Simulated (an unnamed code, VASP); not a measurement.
# SnS2 (Berndtite-2T) in two plane-wave programs, part 2 of 2

One calculation is typed for both programs; each brings its own data sets. How far apart do they land? The cell is taken from a series of runs on this material, whose earlier steps may have relaxed, scaled, displaced or heated it; both programs get it as it stands.

VASP 6.6.1 and the unnamed code.

So far: Starting point; VASP: zone-centre phonons, PBE with D3(BJ).

## Step 3: unnamed code: zone-centre phonons, PBE with D3(BJ)

Level of this step: the unnamed code beside VASP: Kohn-Sham DFT, plane waves, PBE with D3(BJ) (unnamed code).

The unnamed code runs on its PAW soft_1 files.

The same cell, functional and mesh now go to the unnamed code, which takes its cutoff from its data sets.

input.yaml reads:

```yaml
crystal:
  lattice:
    - [3.6641520652, 0.0, 0.0]
    - [-1.8320760326, 3.1732487718, 0.0]
    - [0.0, 0.0, 5.9227818395]
  atoms:
    - { symbol: S, position: [0.3333333306, 0.6666666694, 0.250381564] }
    - { symbol: S, position: [0.6666666694, 0.3333333306, 0.749618436] }
    - { symbol: Sn, position: [0.0, 0.0, 0.0] }
kpoints:
  mp_grid: { grid: [12, 12, 8] }
hamiltonian:
  xc: pbe
  dispersion: d3bj
  pseudopotentials: { kind: paw, paw: { folder: soft_1 } }
scf:
  occupations: { method: fixed }
output:
  eigenvalues: true
phonons:
  method: dfpt
  dielectric: true
  rigid_motions: translations
```

The run is started by

```sh
> dft run input.yaml --threads 4 --pin off --max-ram 10240MiB --backend cpu --events-out ev --progress --plain --runs-dir out
```

Numbers of over 12 decimals in the logs are rounded to 6 here.

The log of the run:

```text
Engine: dft, aarch64-unknown-linux-gnu
Pseudopotentials: kind: paw
Pseudopotential: S, paw, valence charge 6, recommended cutoff 420 eV (normal), soft_1/S.paw
Pseudopotential: Sn, paw, valence charge 14, recommended cutoff 420 eV (normal), soft_1/Sn.paw
Functional definition: PBE
  parameter kappa = 0.804
  parameter beta = 0.066725
  exchange = pbe_x(kappa = kappa, mu = beta*pi^2/3)
  correlation = pbe_c(beta = beta)
Crystal: 3 atoms, lattice volume = 68.866 Å³
Basis set: ecut = 420 eV, 1327 PW (Γ), exchange–correlation on 50×50×80 points (8 copies of the dense FFT grid, shifted against one another)
Bands: 17, of which v1, the nominal top of the filled ones, is band 13 counted from 1 (12 counted from 0)
Symmetry: 12 space group operations
k-points: 320 of 1152 (irreducible under 2 space group operations, time reversal used)
Non-local potential: S, projectors of the file, l = 0: 2, l = 1: 2, l = 2: 1
Non-local potential: Sn, projectors of the file, l = 0: 2, l = 1: 2, l = 2: 2, l = 3: 1
PAW form: soft (Blöchl's): semilocal exchange-correlation on the pseudo side does not see the compensation charge
PAW one-centre angular grid: S, 110 points (default); XC on 64 Gauss nodes
PAW one-centre angular grid: Sn, 590 points (default); XC on 64 Gauss nodes
Initial density: superposition of atomic densities (chi_scale 0.1, normalization cell, long waves kept (reshape's long-wave potential 0.08 eV rms))
Initial wavefunctions: pseudopotential atomic-orbital guess
Functional: x = pbe(κ = 0.804, μ = 0.219515), c = pbe(β = 0.066725)
SCF iter   1: F=—  HF=-7830.676966 eV  |F-HF|=—  |Δ(HF+E_count)|=         —  Δρ=3.19e-2  dr2=8.16e-1  ethr=3.10e-3  ⟨swp⟩=5.0  Hψ=26833  notcnv=0  defer=615
preconditioner: auto → Resta (q_TF=auto, 2.319 Å⁻¹)  ε∞=3.0  [insulator: Δε(μ)=1.522 eV  Ē_g=16.151 eV  n_scr=22 (ndim 8)  ℏωp=22.8 eV  f_vac=0.007  ε∞_Penn≈3.0]
SCF iter   2: F=—  HF=-7830.495522 eV  |F-HF|=—  |Δ(HF+E_count)|=   1.81e-1  Δρ=1.66e-2  dr2=1.83e-1  ethr=3.10e-3  ⟨swp⟩=2.0  Hψ=8501  notcnv=0  defer=568
SCF iter   3: F=—  HF=-7830.473468 eV  |F-HF|=—  |Δ(HF+E_count)|=   2.21e-2  Δρ=3.14e-3  dr2=5.40e-3  ethr=7.04e-4  ⟨swp⟩=2.0  Hψ=7721  notcnv=0  defer=631
SCF iter   4: F=—  HF=-7830.475672 eV  |F-HF|=—  |Δ(HF+E_count)|=   2.20e-3  Δρ=9.01e-4  dr2=1.04e-3  ethr=2.08e-5  ⟨swp⟩=3.6  Hψ=11168  notcnv=0  defer=635
SCF iter   5: F=—  HF=-7830.475382 eV  |F-HF|=—  |Δ(HF+E_count)|=   2.90e-4  Δρ=2.71e-4  dr2=8.94e-5  ethr=4.00e-6  ⟨swp⟩=2.1  Hψ=10032  notcnv=0  defer=635
SCF iter   6: F=—  HF=-7830.475457 eV  |F-HF|=—  |Δ(HF+E_count)|=   7.49e-5  Δρ=1.63e-4  dr2=4.55e-5  ethr=3.44e-7  ⟨swp⟩=2.6  Hψ=9446  notcnv=0  defer=635
SCF iter   7: F=—  HF=-7830.475447 eV  |F-HF|=—  |Δ(HF+E_count)|=   9.67e-6  Δρ=6.02e-5  dr2=3.71e-6  ethr=1.75e-7  ⟨swp⟩=2.0  Hψ=6841  notcnv=0  defer=219
SCF iter   8: F=—  HF=-7830.475446 eV  |F-HF|=—  |Δ(HF+E_count)|=   1.29e-6  Δρ=8.21e-6  dr2=5.68e-8  ethr=1.43e-8  ⟨swp⟩=2.4  Hψ=8213  notcnv=0  defer=12
SCF iter   9: F=—  HF=-7830.475446 eV  |F-HF|=—  |Δ(HF+E_count)|=   4.96e-7  Δρ=1.99e-6  dr2=4.49e-9  ethr=2.19e-10  ⟨swp⟩=2.7  Hψ=10154  notcnv=0  defer=12
SCF iter  10: F=-7830.475446 eV  HF=-7830.475446 eV  |F-HF|=1.26e-10  |Δ(HF+E_count)|=   7.17e-9  Δρ=2.62e-7  dr2=8.75e-11  ethr=1.00e-12  ⟨swp⟩=9.3  Hψ=44402  notcnv=0
SCF 1 converged in 10 iterations: F = -7830.475446 eV  dr2 = 8.75e-11
  greatest PAW one-centre occupation: 0.993 electrons in one spin orbital (limit 2), on the Sn atom at site 2 (counted from 0), in its partial waves of l = 2
DFPT response loops at Γ: preconditioner auto → Resta (q_TF=auto, 2.319 Å⁻¹)  ε∞=6.6 (no band partly filled); β = 1.00, the filter's whole step (`scf.mixing.beta` (0.50) is not read by the response loops at its default; to damp them type it under 1.00, their step now; it binds the ground state too); Broyden in place of MSR1
── the response to a field inside a basis, on 12×12×8 k-points: an SCF that follows is theirs, and a resumed run solves both again ──
Bands: 14, of which v1, the nominal top of the filled ones, is band 13 counted from 1 (12 counted from 0)
k-points: 312 of 1152 (irreducible under 4 space group operations)
Initial density: handed on by an earlier stage of this run
Initial wavefunctions: pseudopotential atomic-orbital guess (no wavefunctions were taken with the density)
Eigensolver: Dense (312 Hₖ)
SCF iter   1: F=—  HF=-7830.466071 eV  |F-HF|=—  |Δ(HF+E_count)|=         —  Δρ=1.03e-4  dr2=1.27e-6  ethr=1.00e-1
preconditioner: auto → Resta (q_TF=auto, 2.319 Å⁻¹)  ε∞=3.9  [insulator: Δε(μ)=1.368 eV  Ē_g=13.383 eV  n_scr=22 (ndim 8)  ℏωp=22.8 eV  f_vac=0.025  ε∞_Penn≈3.9]
SCF iter   2: F=—  HF=-7830.466074 eV  |F-HF|=—  |Δ(HF+E_count)|=   3.44e-6  Δρ=5.47e-5  dr2=4.09e-7  ethr=4.89e-9
SCF iter   3: F=-7830.466075 eV  HF=-7830.466075 eV  |F-HF|=7.85e-9  |Δ(HF+E_count)|=   1.42e-6  Δρ=6.30e-6  dr2=1.67e-8  ethr=1.57e-9
SCF 1 converged in 3 iterations: F = -7830.466075 eV  dr2 = 1.67e-8
DFPT response loops at Γ: mixed as the last ones told, above
SCF converged after 10 iterations
Free energy (F): -7830.475446 eV
Harris-Foulkes:  -7830.475446 eV  (|F-HF|=1.26e-10)
Internal energy: -7830.475446 eV  (E = F + TS)
E sigma→0 (E₀):  -7830.475446 eV
Fermi energy:    6.378008 eV
--- Per-component energies (eV) ---
  E_band       = -121.982508
  E_kinetic    = 379.071514
  E_local      = -1763.480363  (includes V_loc(G=0)·N_el)
  E_nonlocal   = 214.433779
  E_hartree    = 819.330653
  E_xc         = -302.407965
  E_vxc        = -244.200678  (∫ρ·V_xc dr)
  E_paw        = -5589.103458  (= ΣΔE_a)
  E_vpaw       = -346.468308  (= ΣTr[D̂ρ^β])
  E_aug_tail   = 0.000295  (compensation charges beyond the density's cutoff)
  E_ewald      = -1587.353574
  E_disp       = -0.966328  (pairwise vdW)
  E_smearing   = -0.000000  (= −TS)
  E_closure    = 0.000000  (closes the sum)
  Σ components = -7830.475446   (vs F -7830.475446, Δ=0.00e0)
--- Band table (eV; the first three rows and the last of 320) ---
  k-point 0: bands = [... 9 lower, 5.7569, 6.0218, 6.0218, 6.3589, 8.2142, 10.0231, 11.7769, 11.7769]
  k-point 1: bands = [... 9 lower, 5.7395, 6.0307, 6.0461, 6.0461, 8.4664, 10.0340, 11.7385, 11.7385]
  k-point 2: bands = [... 9 lower, 5.7062, 5.7062, 6.0963, 6.0963, 8.9086, 10.0586, 11.6488, 11.6488]
  k-point 319: bands = [... 9 lower, 2.8876, 3.6876, 5.7468, 5.9586, 9.1164, 11.5748, 12.2253, 13.0990]
--- Phonons (Γ-DFPT): 4 representative perturbations + reference, on 320 of 1152 k-points (Σ response iterations 12) ---
  k mesh reduced under 2 symmetry operations, with k and −k counted as one. Each operation leaves every solved perturbation unchanged. A smaller set is not considered because the run solves the response to a homogeneous field
  ASR residual: 5.196e-5 → 0.000e0 eV/Å²; symmetrization residual: 3.009e-6 eV/Å²
  pairwise dispersion correction: d3bj (s6 = 1.0, s8 = 0.7875, a1 = 0.4289, a2_bohr = 4.4407), with the weights of each atom's references fixed at the reference crystal's, and the forces and stress that the weights' published response gives there kept as a pressure on the atom's counted neighbours (hamiltonian.dispersion)
  ASR residual per site (eV/Å²): 3.75e-5 3.75e-5 5.20e-5
  Γ frequencies (cm⁻¹): 0.00 0.00 0.00 201.03 201.03 202.81 202.81 306.25 335.23
  ε∞ (high-frequency dielectric tensor):
        8.544243    -0.000000     0.000000
       -0.000000     8.544243     0.000000
        0.000000    -0.000000     6.168007
  ε⁰ (static dielectric tensor: ions relaxed, cell fixed):
       18.827546     0.000000     0.000000
        0.000000    18.827546    -0.000000
        0.000000    -0.000000     6.676530
  ε⁰ − ε∞ (ionic part):
       10.283303     0.000000     0.000000
        0.000000    10.283303    -0.000000
        0.000000    -0.000000     0.508522
  softest optical mode at Γ: 201.03 cm⁻¹; the repairs (sum rule, projections) moved no ω² at Γ by more than (0.74 cm⁻¹)²
  Born effective charges Z* (e; rows j = field, columns β = displacement):
    site 0:
        -2.46035    0.00000   -0.00000
         0.00000   -2.46035   -0.00000
        -0.00000    0.00000   -0.91238
    site 1:
        -2.46035    0.00000   -0.00000
        -0.00000   -2.46035   -0.00000
        -0.00000    0.00000   -0.91238
    site 2:
         4.92069   -0.00000    0.00000
        -0.00000    4.92069    0.00000
         0.00000   -0.00000    1.82476
  Z* charge neutrality: 1.302e-3 e pre-enforcement
  solved inside a basis spanned on kpoints, on 12×12×8 k-points, its susceptibility summed on 20×20×12: ε∞ is read to err by 2.8e-2, Z* by 2.0e-2 e (field_mesh: kpoints solves on kpoints); Z* is corrected for what the basis lacks
  optical modes at Γ without the LO–TO term, one row a degenerate level:
      ω (cm⁻¹)  modes    IR ((D/Å)²/amu)
        201.03      2            26.8356
        202.81      2             0.0000
        306.25      1             0.0000
        335.23      1             1.8452
  optical modes at Γ + LO–TO along q̂ = [1.0000, 0.0000, 0.0000]:
      ω (cm⁻¹)  modes    IR ((D/Å)²/amu)
        201.03      1            13.4178
        202.81      2             0.0000
[...]
optical modes at Γ + LO–TO along q̂ = [0.0000, 1.0000, 0.0000]:
      ω (cm⁻¹)  modes    IR ((D/Å)²/amu)
[...]
202.81      2             0.0000
        298.41      1            13.4178
        306.25      1             0.0000
        335.23      1             1.8452
  optical modes at Γ + LO–TO along q̂ = [0.0000, 0.0000, 1.0000]:
      ω (cm⁻¹)  modes    IR ((D/Å)²/amu)
        201.03      2            26.8356
        202.81      2             0.0000
        306.25      1             0.0000
        348.78      1             1.8452
```

It took 2.2 min on 4 threads of Arm Neoverse V2, shared host; peak memory 1.6 GiB.

## Step 4: Differences

Known differences besides the potentials themselves: fixed occupations in the unnamed code, narrow Gaussian smearing in VASP; the cutoff is 420 eV in the unnamed code and 500 eV in VASP; the unnamed code takes the dispersion share of the force constants at frozen C6 weights, VASP differentiates the full forces; VASP uses finite displacements, the unnamed code perturbation theory. Total energies have different zeros and are not compared.

Both answers:

```csv
quantity,unnamed code,VASP,difference
optical mode 1 to 2 (cm⁻¹),201.0,199.8,+0.64 %
optical mode 3 to 4 (cm⁻¹),202.8,201.7,+0.54 %
optical mode 5 (cm⁻¹),306.2,306.5,-0.07 %
optical mode 6 (cm⁻¹),335.2,335.6,-0.12 %
```

Modes are paired by rising frequency, not by their patterns, so a pair may set unlike modes beside each other; they are those without the splitting of longitudinal modes.

## Step 5: What came out

```yaml
r_m_s_difference_of_the_optical_zone_centre_modes_each_program_s_sorted_by_frequency_zone_centre_phonons_pbe_with_d3_bj: 0.99 cm⁻¹
difference_in_optical_mode_1_to_2_zone_centre_phonons_pbe_with_d3_bj: +0.6 %
```

In words: The r.m.s. difference of the optical zone-centre modes, each program's sorted by frequency is 0.99 cm⁻¹ (zone-centre phonons, PBE with D3(BJ)). Among the rows given in per cent, the largest difference of the zone-centre phonons, PBE with D3(BJ) pair is in optical mode 1 to 2, +0.6 %. Such differences can come from data sets, numerical settings and the points named under the comparisons, not from the functional's error against experiment.

[Lines on the potential files, build, host, timing and source positions are cut from VASP's logs without a mark.]

[Logs are printed without paths, hosts, clocks, repeated set-up lines and the standing remarks that a program may print on its own settings, such as how far it seeks lower states.]

[Hosts, paths, dates, database ids (printed as entryN), source tags and the programs' standing remarks are cut or masked in the printed files.]

[VASP runs that did not converge can be left out without a line of their own.]
